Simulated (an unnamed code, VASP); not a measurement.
# Sn: VASP beside the unnamed code, part 2 of 2

One calculation is typed for both programs; each brings its own data sets. How far apart do they land? The cell is taken from a series of runs on this material, whose earlier steps may have relaxed, scaled, displaced or heated it; both programs get it as it stands.

VASP 6.6.1 and the unnamed code.

So far: The structure; VASP: zone-centre phonons, LDA.

**2. VASP: zone-centre phonons, LDA (continued)**

Level of this step: LDA; plane waves and PAW (Sn_d) (VASP).

Numbers of over 12 decimals in the logs are rounded to 6 here.

From OUTCAR (step 2):

```text
ion  position               nearest neighbor table
   1  0.500  0.500  0.500-   2 2.75   2 2.75   2 2.75   2 2.75
   2  0.750  0.750  0.750-   1 2.75   1 2.75   1 2.75   1 2.75

  LATTYP: Found a trigonal (rhomboedric) cell.
 ALAT       =     4.4811483164
 COS(alpha) =     0.4991462912

 Subroutine GETGRP returns: Found 12 space group operations
 (whereof  6 operations were pure point group operations)

The static configuration has the point symmetry C_3v.
 The point group associated with its full space group is D_3d.

   k-points           NKPTS =   1728   k-points in BZ     NKDIM =   1728   number of bands    NBANDS=     20

   dimension x,y,z NGX =    36 NGY =   36 NGZ =   36
   dimension x,y,z NGXF=    72 NGYF=   72 NGZF=   72

   ENCUT  =  500.0 eV  36.75 Ry    6.06 a.u.   8.17  8.17  8.17*2*pi/ulx,y,z

   NELECT =      28.0000    total number of electrons

 k-points in reciprocal lattice and weights: Points of the shifted mesh
   0.04166667  0.04166667  0.04166667       0.001
   0.04166667  0.04166667  0.12500000       0.001
   0.04166667  0.04166667  0.20833333       0.001
   0.04166667  0.04166667  0.29166667       0.001
   0.04166667  0.04166667  0.37500000       0.001
   0.04166667  0.04166667  0.45833333       0.001
   0.04166667  0.04166667  0.54166667       0.001
   0.04166667  0.04166667  0.62500000       0.001
   0.04166667  0.04166667  0.70833333       0.001
[...]
0.95833333  0.95833333  0.87500000       0.001
   0.95833333  0.95833333  0.95833333       0.001

 average (electrostatic) potential at core
       1-100.7289       2-100.7289

  Total        1.2984465      1.2984465      1.2984465      0.0019161      0.0019161      0.0019161
  in kB       32.6532376     32.6532376     32.6532376      0.0481848      0.0481848      0.0481848
  external PRESSURE =      32.6532376 kB  Pullay stress =       0.0000000 kB

  energy-cutoff  :      500.00
  volume of cell :       63.71
      direct lattice vectors                 reciprocal lattice vectors
    -0.002704528  3.168649785  3.168649785    -0.157594036  0.157728662  0.157728662
     3.168649785 -0.002704528  3.168649785     0.157728662 -0.157594036  0.157728662
     3.168649785  3.168649785 -0.002704528     0.157728662  0.157728662 -0.157594036

 POSITION                                       TOTAL-FORCE (eV/Angst)
 -----------------------------------------------------------------------------------
      3.16655      3.16655      3.16655         0.001141      0.001141      0.001141
      4.75169      4.75169      4.75169        -0.001141     -0.001141     -0.001141
 -----------------------------------------------------------------------------------
    total drift:                                0.000000     -0.000000     -0.000000

 Eigenvectors and eigenvalues of the dynamical matrix
 ----------------------------------------------------

   1 f  =    6.226994 THz    39.125357 2PiTHz  207.710159 cm-1    25.752766 meV
             X         Y         Z           dx          dy          dz
      3.166551  3.166551  3.166551     0.408248    0.408248    0.408248
      4.751693  4.751693  4.751693    -0.408248   -0.408248   -0.408248

   2 f  =    5.920539 THz    37.199846 2PiTHz  197.487936 cm-1    24.485372 meV
             X         Y         Z           dx          dy          dz
      3.166551  3.166551  3.166551     0.288675    0.288675   -0.577350
      4.751693  4.751693  4.751693    -0.288675   -0.288675    0.577350

   3 f  =    5.920539 THz    37.199846 2PiTHz  197.487936 cm-1    24.485372 meV
             X         Y         Z           dx          dy          dz
      3.166551  3.166551  3.166551     0.500000   -0.500000    0.000000
      4.751693  4.751693  4.751693    -0.500000    0.500000   -0.000000

   4 f  =    0.000000 THz     0.000001 2PiTHz    0.000003 cm-1     0.000000 meV
             X         Y         Z           dx          dy          dz
      3.166551  3.166551  3.166551     0.004961    0.660664   -0.251990
      4.751693  4.751693  4.751693     0.004961    0.660664   -0.251990

   5 f  =    0.000000 THz     0.000000 2PiTHz    0.000002 cm-1     0.000000 meV
             X         Y         Z           dx          dy          dz
      3.166551  3.166551  3.166551    -0.017347    0.252034    0.660438
      4.751693  4.751693  4.751693    -0.017347    0.252034    0.660438

   6 f/i=    0.000000 THz     0.000000 2PiTHz    0.000002 cm-1     0.000000 meV
             X         Y         Z           dx          dy          dz
      3.166551  3.166551  3.166551     0.706877    0.001548    0.017976
      4.751693  4.751693  4.751693     0.706877    0.001548    0.017976

 ELASTIC MODULI CONTR FROM IONIC RELAXATION (kBar)
 Direction    XX          YY          ZZ          XY          YZ          ZX
 --------------------------------------------------------------------------------
 XX          -1.6837      0.8293      0.8293      8.7730    -19.6927     13.8116
 YY           0.8293     -1.6837      0.8293     13.8116      8.7730    -19.6927
 ZZ           0.8293      0.8293     -1.6837    -19.6927     13.8116      8.7730
 XY           8.7730     13.8116    -19.6927   -370.6666     18.9610     18.9610
 YZ         -19.6927      8.7730     13.8116     18.9610   -370.6666     18.9610
 ZX          13.8116    -19.6927      8.7730     18.9610     18.9610   -370.6666
 --------------------------------------------------------------------------------
```

**3. The unnamed code: zone-centre phonons, LDA**

The unnamed code runs on its PAW soft_1 files.

The same cell, functional (in two slightly different forms), mesh and smearing now go to the unnamed code, which takes its cutoff from its data sets.

The input, input.yaml:

```yaml
crystal:
  lattice:
    - [-0.002704528, 3.1686497849, 3.1686497849]
    - [3.1686497849, -0.002704528, 3.1686497849]
    - [3.1686497849, 3.1686497849, -0.002704528]
  atoms:
    - { symbol: Sn, position: [0.4998821274, 0.4998821274, 0.4998821274] }
    - { symbol: Sn, position: [0.7501178726, 0.7501178726, 0.7501178726] }
kpoints:
  mp_grid: { grid: [12, 12, 12], shift: [0.5, 0.5, 0.5] }
hamiltonian:
  xc: lda
  pseudopotentials: { kind: paw, paw: { folder: soft_1 }, xc_functional: pbe }
scf:
  occupations: { method: gaussian, width: 0.015 }
output:
  eigenvalues: true
phonons:
  method: dfpt
```

The run is started by

```sh
dft run input.yaml --threads 4 --pin off --max-ram 10240MiB --backend cpu --events-out ev --progress --plain --runs-dir out
```

Output:

```text
Engine: dft, aarch64-unknown-linux-gnu
Pseudopotentials: kind: paw
Pseudopotential: Sn, paw, valence charge 14, recommended cutoff 420 eV (normal), soft_1/Sn.paw
Functional definition: SPW92
  exchange = slater_x
  correlation = pw_c
Crystal: 2 atoms, lattice volume = 63.710 Å³
Basis set: ecut = 420 eV, 1243 PW (Γ), exchange–correlation on 64×64×64 points (8 copies of the dense FFT grid, shifted against one another)
Bands: 18, of which v1, the nominal top of the filled ones, is band 14 counted from 1 (13 counted from 0)
Symmetry: 12 space group operations
k-points: 468 of 1728 (irreducible under 2 space group operations, time reversal used)
Non-local potential: Sn, projectors of the file, l = 0: 2, l = 1: 2, l = 2: 2, l = 3: 1
PAW form: soft (Blöchl's): semilocal exchange-correlation on the pseudo side does not see the compensation charge
PAW frozen core: Sn, regenerated for the run's functional, and the local potential with it (the file was generated under x = pbe(κ = 0.804, μ = 0.219515), c = pbe(β = 0.066725))
PAW one-centre angular grid: Sn, 590 points (default); XC on 64 Gauss nodes
Initial density: superposition of atomic densities (chi_scale 0.1, normalization cell)
Initial wavefunctions: pseudopotential atomic-orbital guess
Functional: x = slater, c = lda
SCF iter   1: F=—  HF=-11759.255285 eV  |F-HF|=—  |Δ(HF+E_count)|=         —  Δρ=2.48e-2  dr2=4.25e-1  ethr=3.10e-3  ⟨swp⟩=6.0  Hψ=45906  notcnv=0
preconditioner: auto → none  [insulator: Δε(μ)=0.117 eV  Ē_g=20.217 eV  σ=0.015 eV  W_gap=1.00  n_scr=14 (ndim 8)  ℏωp=24.6 eV  f_vac=0.000  D(μ)=0.00/eV (n_scr^D=0)  ε∞_Penn≈2.5]
SCF iter   2: F=—  HF=-11759.127145 eV  |F-HF|=—  |Δ(HF+E_count)|=   1.28e-1  Δρ=1.03e-2  dr2=6.82e-2  ethr=1.52e-3  ⟨swp⟩=2.0  Hψ=14029  notcnv=0
SCF iter   3: F=—  HF=-11759.111057 eV  |F-HF|=—  |Δ(HF+E_count)|=   1.61e-2  Δρ=1.09e-3  dr2=4.96e-4  ethr=2.44e-4  ⟨swp⟩=2.0  Hψ=12173  notcnv=0
SCF iter   4: F=—  HF=-11759.111216 eV  |F-HF|=—  |Δ(HF+E_count)|=   1.59e-4  Δρ=4.93e-4  dr2=5.97e-5  ethr=1.77e-6  ⟨swp⟩=2.0  Hψ=16728  notcnv=0
SCF iter   5: F=—  HF=-11759.111207 eV  |F-HF|=—  |Δ(HF+E_count)|=   9.10e-6  Δρ=1.74e-4  dr2=7.05e-6  ethr=2.13e-7  ⟨swp⟩=3.0  Hψ=15032  notcnv=0
SCF iter   6: F=—  HF=-11759.111209 eV  |F-HF|=—  |Δ(HF+E_count)|=   1.73e-6  Δρ=4.01e-5  dr2=4.64e-7  ethr=2.52e-8  ⟨swp⟩=2.0  Hψ=13238  notcnv=0
SCF iter   7: F=—  HF=-11759.111208 eV  |F-HF|=—  |Δ(HF+E_count)|=   6.35e-7  Δρ=6.54e-6  dr2=1.87e-8  ethr=1.66e-9  ⟨swp⟩=1.9  Hψ=13827  notcnv=0
SCF iter   8: F=—  HF=-11759.111208 eV  |F-HF|=—  |Δ(HF+E_count)|=   3.87e-9  Δρ=6.57e-7  dr2=1.61e-10  ethr=6.67e-11  ⟨swp⟩=2.5  Hψ=15107  notcnv=0
SCF iter   9: F=-11759.111208 eV  HF=-11759.111208 eV  |F-HF|=1.82e-12  |Δ(HF+E_count)|=  1.82e-11  Δρ=5.87e-8  dr2=5.41e-13  ethr=1.00e-12  ⟨swp⟩=6.9  Hψ=39347  notcnv=0
SCF 1 converged in 9 iterations: F = -11759.111208 eV  dr2 = 5.41e-13
  greatest PAW one-centre occupation: 0.991 electrons in one spin orbital (limit 2), on the Sn atom at site 1 (counted from 0), in its partial waves of l = 2
DFPT response loops at Γ: preconditioner auto → Kerker (q_TF=auto, 2.379 Å⁻¹) (partly filled bands, converged f_vac=0.068); β = 1.00, the filter's whole step (`scf.mixing.beta` (0.50) is not read by the response loops under this deck's `scf.mixing.preconditioner`; to damp them name `kerker` or `kerker_dos`, under which they read `scf.mixing.beta`, and type it under 1.00, their step now; both keys bind the ground state too); Broyden in place of MSR1
SCF converged after 9 iterations
Free energy (F): -11759.111208 eV
Harris-Foulkes:  -11759.111208 eV  (|F-HF|=1.82e-12)
Internal energy: -11759.111188 eV  (E = F + TS)
E sigma→0 (E₀):  -11759.111198 eV
Entropy (-TS):   -0.000021 eV (-0.010 meV/atom)
Fermi energy:    8.516666 eV
--- Per-component energies (eV) ---
  E_band       = -232.831968
  E_kinetic    = 341.135771
  E_local      = -2542.448344  (includes V_loc(G=0)·N_el)
  E_nonlocal   = 299.370436
  E_hartree    = 1242.588716
  E_xc         = -250.927132
  E_vxc        = -163.507793  (∫ρ·V_xc dr)
  E_paw        = -8451.680284  (= ΣΔE_a)
  E_vpaw       = -652.560037  (= ΣTr[D̂ρ^β])
  E_aug_tail   = 0.000559  (compensation charges beyond the density's cutoff)
  E_ewald      = -2398.000691
  E_core_change = 0.849782  (= ΣΔE_core)
  E_smearing   = -0.000021  (= −TS)
  E_closure    = -0.000000  (closes the sum)
  Σ components = -11759.111208   (vs F -11759.111208, Δ=0.00e0)
--- Band table (eV; the first three rows and the last of 468) ---
  k-point 0: bands = [... 10 lower, -2.6602, 7.6823, 8.5165, 8.5165, 8.8762, 10.6873, 10.6873, 10.7155]
  k-point 1: bands = [... 10 lower, -2.5639, 6.6983, 8.0839, 8.4421, 9.3167, 10.7886, 10.8748, 11.3378]
  k-point 2: bands = [... 10 lower, -2.3270, 5.3699, 7.6787, 8.1394, 9.2701, 11.1579, 11.3896, 12.2611]
  k-point 467: bands = [... 10 lower, -0.9032, 1.8521, 7.0362, 7.2066, 8.7310, 11.6697, 11.8084, 14.0682]
--- Phonons (Γ-DFPT): 1 representative perturbation + reference, on 468 of 1728 k-points (Σ response iterations 3) ---
  k mesh reduced under 2 symmetry operations, with k and −k counted as one. Each operation leaves every solved perturbation unchanged. A smaller set is not used because it would not reduce the number of displacements times k-points to solve
  ASR residual: 1.342e-5 → 0.000e0 eV/Å²; symmetrization residual: 3.290e-12 eV/Å²
  ASR residual per site (eV/Å²): 1.34e-5 1.34e-5
  Γ frequencies (cm⁻¹): 0.00 0.00 0.00 192.66 192.66 206.87
  non-analytic LO–TO correction: not included (Born effective charges unavailable; polar crystals: no LO–TO splitting at Γ)
```

Run time: 25 s. Hardware: 4 threads of Arm Neoverse V1, shared host; peak memory 1.6 GiB.

In the SCF lines HF is the Harris–Foulkes energy and dr2 the Hartree energy of the density residual, in eV; the loop may stop once dr2 is under the threshold and the program's other checks hold. Hψ counts applications of the Hamiltonian.

**4. Differences**

Known differences besides the potentials themselves: the cutoff is 420 eV in the unnamed code and 500 eV in VASP; VASP's log shows a relativistic correction to its local exchange, the unnamed code's none. Total energies have different zeros and are not compared.

The two programs side by side:

```tsv
quantity	unnamed code	VASP	difference
optical mode 1 to 2 (cm⁻¹)	192.7	197.5	-2.44 %
optical mode 3 (cm⁻¹)	206.9	207.7	-0.40 %
```

Modes are paired by rising frequency, not by their patterns, so a pair may set unlike modes beside each other; they are those without the splitting of longitudinal modes.

**5. Outcome**

| Quantity | Value |
| --- | --- |
| r.m.s. difference of the optical zone-centre modes, each program's sorted by frequency (zone-centre phonons, LDA) | 4.0 cm⁻¹ |
| difference in optical mode 1 to 2 (zone-centre phonons, LDA) | -2.4 % |

The r.m.s. difference of the optical zone-centre modes, each program's sorted by frequency is 4.0 cm⁻¹ (zone-centre phonons, LDA). Among the rows given in per cent, the largest difference of the zone-centre phonons, LDA pair is in optical mode 1 to 2, -2.4 %. How closely two codes agree says nothing of how well the functional describes the real material.

[Lines on the potential files, build, host, timing and source positions are cut from VASP's logs without a mark.]

[Logs are printed without paths, hosts, clocks, repeated set-up lines and the standing remarks that a program may print on its own settings, such as how far it seeks lower states.]

[Hosts, paths, dates, database ids (printed as entryN), source tags and the programs' standing remarks are cut or masked in the printed files.]

[VASP runs that did not converge can be left out without a line of their own.]
